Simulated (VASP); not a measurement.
# CrTe2 (P-3m1) in VASP: single point with PBE

Aim: the single point of CrTe2 with PBE.

All numbers are computed with VASP 6.6.1; they aren't measurements. Logs are shortened: lines on timing, memory, paths and dates and some standing lists are left out, and cuts for length are marked.

**1. The crystal as given**

It takes space group P-3m1 (No. 164, trigonal). Conventional cell: a = 3.863 Å, b = 3.863 Å, c = 6.200 Å, α = 90.00°, β = 90.00°, γ = 120.00°. Te (site symmetry 3m) has 3 Cr at 2.71 Å as nearest neighbours. Around Cr (site symmetry -3m) lie 6 Te at 2.71 Å.

The cell is a database's computed one.

**2. Single point, PBE, collinear spin, ferromagnetic start**

INCAR reads:

```
SYSTEM = CrTe2
PREC = Accurate
ENCUT = 520
EDIFF = 1E-7
ISMEAR = -1
SIGMA = 0.05
LREAL = .False.
LASPH = .True.
NELM = 120
ALGO = Normal
ISIF = 2
LWAVE = .False.
LCHARG = .False.
ISPIN = 2
MAGMOM = 0 0 4.5
LORBIT = 11
LMAXMIX = 4
GGA = PE
```

KPOINTS reads:

```
Automatic mesh
0
Gamma
  8 8 5
  0 0 0
```

POSCAR reads:

```
CrTe2
1.0
    3.8632595901      0.0000000000      0.0000000000
   -1.9316297951      3.3456809465      0.0000000000
    0.0000000000      0.0000000000      6.1995532122
Te Cr
2 1
Direct
    0.6666666667      0.3333333333      0.7478754700
    0.3333333333      0.6666666667      0.2521245300
    0.0000000000      0.0000000000      0.5000000000
```

Potentials or basis: VASP PAW PBE potentials, release 64 (Te, Cr_pv).

The run is started by

```console
$ cat potpaw_PBE.64/Te/POTCAR potpaw_PBE.64/Cr_pv/POTCAR > POTCAR
$ mpirun -np 1 vasp_std > vasp.out
```

OUTCAR:

```text
SYSTEM = CrTe2
   PREC = Accurate
   ENCUT = 520
   EDIFF = 1E-7
   ISMEAR = -1
   LREAL = .False.
   LASPH = .True.
   NELM = 120
   ISIF = 2
   ISPIN = 2
   LORBIT = 11
   GGA = PE

 ion  position               nearest neighbor table
   1  0.667  0.333  0.748-   3 2.71   3 2.71   3 2.71
   2  0.333  0.667  0.252-   3 2.71   3 2.71   3 2.71
   3  0.000  0.000  0.500-   1 2.71   2 2.71   1 2.71   2 2.71   1 2.71   2 2.71

  LATTYP: Found a hexagonal cell.
 ALAT       =     3.8632595901
 C/A-ratio  =     1.6047467346

  Lattice vectors:

 A1 = (   3.8632595901,   0.0000000000,   0.0000000000)
 A2 = (  -1.9316297951,   3.3456809465,   0.0000000000)
 A3 = (   0.0000000000,   0.0000000000,   6.1995532122)

Analysis of symmetry for initial positions (statically):
=====================================================================
 Subroutine PRICEL returns:
 Original cell was already a primitive cell.

 Routine SETGRP: Setting up the symmetry group for a
 hexagonal supercell.

 Subroutine GETGRP returns: Found 12 space group operations
 (whereof 12 operations were pure point group operations)
 out of a pool of 24 trial point group operations.

The static configuration has the point symmetry D_3d.

Analysis of symmetry for dynamics (positions and initial velocities):
=====================================================================
 Subroutine PRICEL returns:
 Original cell was already a primitive cell.

 Routine SETGRP: Setting up the symmetry group for a
 hexagonal supercell.

 Subroutine GETGRP returns: Found 12 space group operations
 (whereof 12 operations were pure point group operations)
 out of a pool of 24 trial point group operations.

The dynamic configuration has the point symmetry D_3d.

Analysis of structural, dynamic, and magnetic symmetry:
=====================================================================
 Subroutine PRICEL returns:
 Original cell was already a primitive cell.

 Routine SETGRP: Setting up the symmetry group for a
 hexagonal supercell.

 Subroutine GETGRP returns: Found 12 space group operations
 (whereof 12 operations were pure point group operations)
 out of a pool of 24 trial point group operations.

The overall configuration has the point symmetry D_3d.

 Subroutine INISYM returns: Found 12 space group operations
 (whereof 12 operations are pure point group operations),
 and found     1 'primitive' translations
[... 119 lines left out ...]
  Fermi-wavevector in a.u.,A,eV,Ry     =   1.095332  2.069877 16.323610  1.199751
  Thomas-Fermi vector in A             =   2.231653
   LORBIT       =     11    0 simple, 1 ext, 2 COOP (PROOUT), +10 PAW based schemes
   GGA     = PE    functional components
   LHFCALC =     F    Hartree Fock is set to
   AEXX    =    0.0000 exact exchange contribution
   IVDW    =     0    specifies the selected vdW correction
   LEPSILON=     F    determine dielectric tensor
   LRPA    =     F    only Hartree local field effects (RPA)
 spin polarized calculation
  energy-cutoff  :      520.00
  volume of cell :       80.13
 maximum number of plane-waves:      2182
 NGX is ok and might be reduce to    30
   NGX = 15   NGY = 15   NGZ = 23

 number of electron      23.9999993 magnetization       2.5252756

 Free energy of the ion-electron system (eV)
  ---------------------------------------------------
  ext. energy  EPLUGINS =         0.00000000
  ---------------------------------------------------
  free energy    TOTEN  =       -16.39443919 eV

  energy without entropy =      -16.38072494  energy(sigma->0) =      -16.38758207

 E-fermi :   6.1163     XC(G=0):  -9.7726

 val. band max:        6.1061658094   @ k =   0.0000   0.1250   0.2000
 cond. band min:       6.1288338066   @ k =   0.3750   0.0000   0.4000
 fundamental gap:      0.0226679972
 Fermi energy:         6.1163040824

 spin component 1

 k-point     1 :       0.0000    0.0000    0.0000
  band No.  band energies     occupation
      1     -37.6883      1.00000
      2     -37.6855      1.00000
      3     -37.6855      1.00000
      4      -6.1111      1.00000
      5      -4.2710      1.00000
      6       1.1540      1.00000
[... 493 lines left out ...]
     17      11.1095      0.00000
     18      12.4243      0.00000

 [... further k-points ...]

 spin component 2

 k-point     1 :       0.0000    0.0000    0.0000
  band No.  band energies     occupation
      1     -34.9181      1.00000
      2     -34.8802      1.00000
      3     -34.8802      1.00000
      4      -6.1791      1.00000
      5      -4.4274      1.00000
      6       1.3315      1.00000
[... 493 lines left out ...]
     17      11.5203      0.00000
     18      13.1015      0.00000

 [... further k-points ...]

------------------------ aborting loop because EDIFF is reached ----------------------------------------

  FORCE on cell =-STRESS in cart. coord.  units (eV):
  Direction    XX          YY          ZZ          XY          YZ          ZX
  --------------------------------------------------------------------------------------
  -------------------------------------------------------------------------------------
  Total       -0.3611926     -0.3611926     -0.1978606      0.0000000      0.0000000      0.0000000
  in kB       -7.2218850     -7.2218850     -3.9561347      0.0000000      0.0000000      0.0000000
  external PRESSURE =      -6.1333016 kB  Pullay stress =       0.0000000 kB

 VOLUME and BASIS-vectors are now :
 -----------------------------------------------------------------------------
  energy-cutoff  :      520.00
  volume of cell :       80.13
      direct lattice vectors                 reciprocal lattice vectors
     3.863259590  0.000000000  0.000000000     0.258848772  0.149446408  0.000000000
    -1.931629795  3.345680946  0.000000000     0.000000000  0.298892816  0.000000000
     0.000000000  0.000000000  6.199553212     0.000000000  0.000000000  0.161301946

 POSITION                                       TOTAL-FORCE (eV/Angst)
 -----------------------------------------------------------------------------------
      1.93163      1.11523      4.63649        -0.000000      0.000000     -0.042467
     -0.00000      2.23045      1.56306         0.000000      0.000000      0.042467
      0.00000      0.00000      3.09978        -0.000000      0.000000      0.000000
 -----------------------------------------------------------------------------------
    total drift:                                0.000000     -0.000000      0.000000

  FREE ENERGIE OF THE ION-ELECTRON SYSTEM (eV)
  ---------------------------------------------------
  free  energy   TOTEN  =       -16.3944391929 eV

  energy  without entropy=      -16.3807249391  energy(sigma->0) =      -16.38758207

 total charge

# of ion       s       p       d       tot
------------------------------------------
    1        1.386   1.948   0.037   3.372
    2        1.386   1.948   0.037   3.372
    3        0.280   6.230   4.132  10.642
--------------------------------------------------
tot          3.052  10.127   4.206  17.386

 magnetization (x)

# of ion       s       p       d       tot
------------------------------------------
    1       -0.004  -0.167   0.007  -0.165
    2       -0.004  -0.167   0.007  -0.165
    3        0.046   0.027   2.726   2.798
--------------------------------------------------
tot          0.037  -0.307   2.739   2.469
```

OSZICAR:

```text
N       E                     dE             d eps       ncg     rms          rms(c)
DAV:   1     0.145526953264E+03    0.14553E+03   -0.12068E+04  3272   0.118E+03
DAV:   2    -0.784545880551E+01   -0.15337E+03   -0.14993E+03  3024   0.274E+02
DAV:   3    -0.166528365561E+02   -0.88074E+01   -0.84454E+01  3400   0.652E+01
[... 12 lines left out ...]
DAV:  16    -0.163944387360E+02   -0.10096E-06   -0.34179E-06  3176   0.111E-02    0.500E-03
DAV:  17    -0.163944388390E+02   -0.10301E-06   -0.68273E-07  3170   0.525E-03    0.197E-03
DAV:  18    -0.163944390101E+02   -0.17104E-06   -0.17521E-07  2692   0.232E-03    0.127E-03
DAV:  19    -0.163944391308E+02   -0.12078E-06   -0.36361E-08  1794   0.111E-03    0.742E-04
DAV:  20    -0.163944391929E+02   -0.62080E-07   -0.16205E-08  1760   0.796E-04
   1 F= -.16394439E+02 E0= -.16387582E+02  d E =-.137143E-01  mag=     2.5253
```

stdout:

```text
POSCAR found type information on POSCAR TeCr
 POSCAR found :  2 types and       3 ions
 scaLAPACK will be used
 LDA part: xc-table for (Slater+PW92), standard interpolation
 POSCAR, INCAR and KPOINTS ok, starting setup
 FFT: planning ... GRIDC
 FFT: planning ... GRID_SOFT
 FFT: planning ... GRID
 WAVECAR not read
 entering main loop
```

It took 1.8 min on 1 thread of Intel Xeon Platinum 8488C (Sapphire Rapids), shared host; peak memory 0.29 GiB.

What came out:

| Quantity | Value |
| --- | --- |
| Free energy | -16.3944 eV |
| Pressure | -0.6 GPa |
| Largest force | 0.042 eV/Å |
| Band gap on the k mesh | none (metal or under the smearing width) |
| Net moment | 2.53 μB per cell |
| Site moments | Te -0.17; Cr +2.80 μB |
| Valence electrons inside the program's atomic spheres | Te 3.37; Cr 10.64 |

Forces in eV/Å, atoms in the order of the input:
```
Te   0.000  0.000 -0.042
Te   0.000  0.000  0.042
Cr   0.000  0.000  0.000
```

Levels at points of the mesh, in eV from the Fermi level:
Spin up:
```csv
k point,band 10,band 11,band 12,band 13,band 14,band 15,band 16,band 17
"(0.00, 0.00, 0.00)",-1.15,-0.90,1.05,1.05,1.38,2.49,2.49,4.85
"(0.50, 0.00, 0.00)",-2.20,-1.32,-0.94,-0.82,-0.64,1.45,2.66,4.79
```
Spin down:
```
           k point  band 7  band 8  band 9  band 10  band 11  band 12  band 13  band 14  band 15  band 16
(0.00, 0.00, 0.00)   -1.54   -1.54    0.90     0.90     1.22     1.36     1.36     1.67     3.37     3.37
(0.50, 0.00, 0.00)   -3.34   -2.45   -1.81    -1.37    -1.37     1.10     2.01     2.11     2.80     3.62
```

Caveat: this functional lacks dispersion, which binds the layers, so the pressure and a relaxed spacing across them are unreliable; a cell with one magnetic atom can't hold antiferromagnetic order, which such compounds often take. The run has no spin-orbit coupling, so splittings on Te are missing.
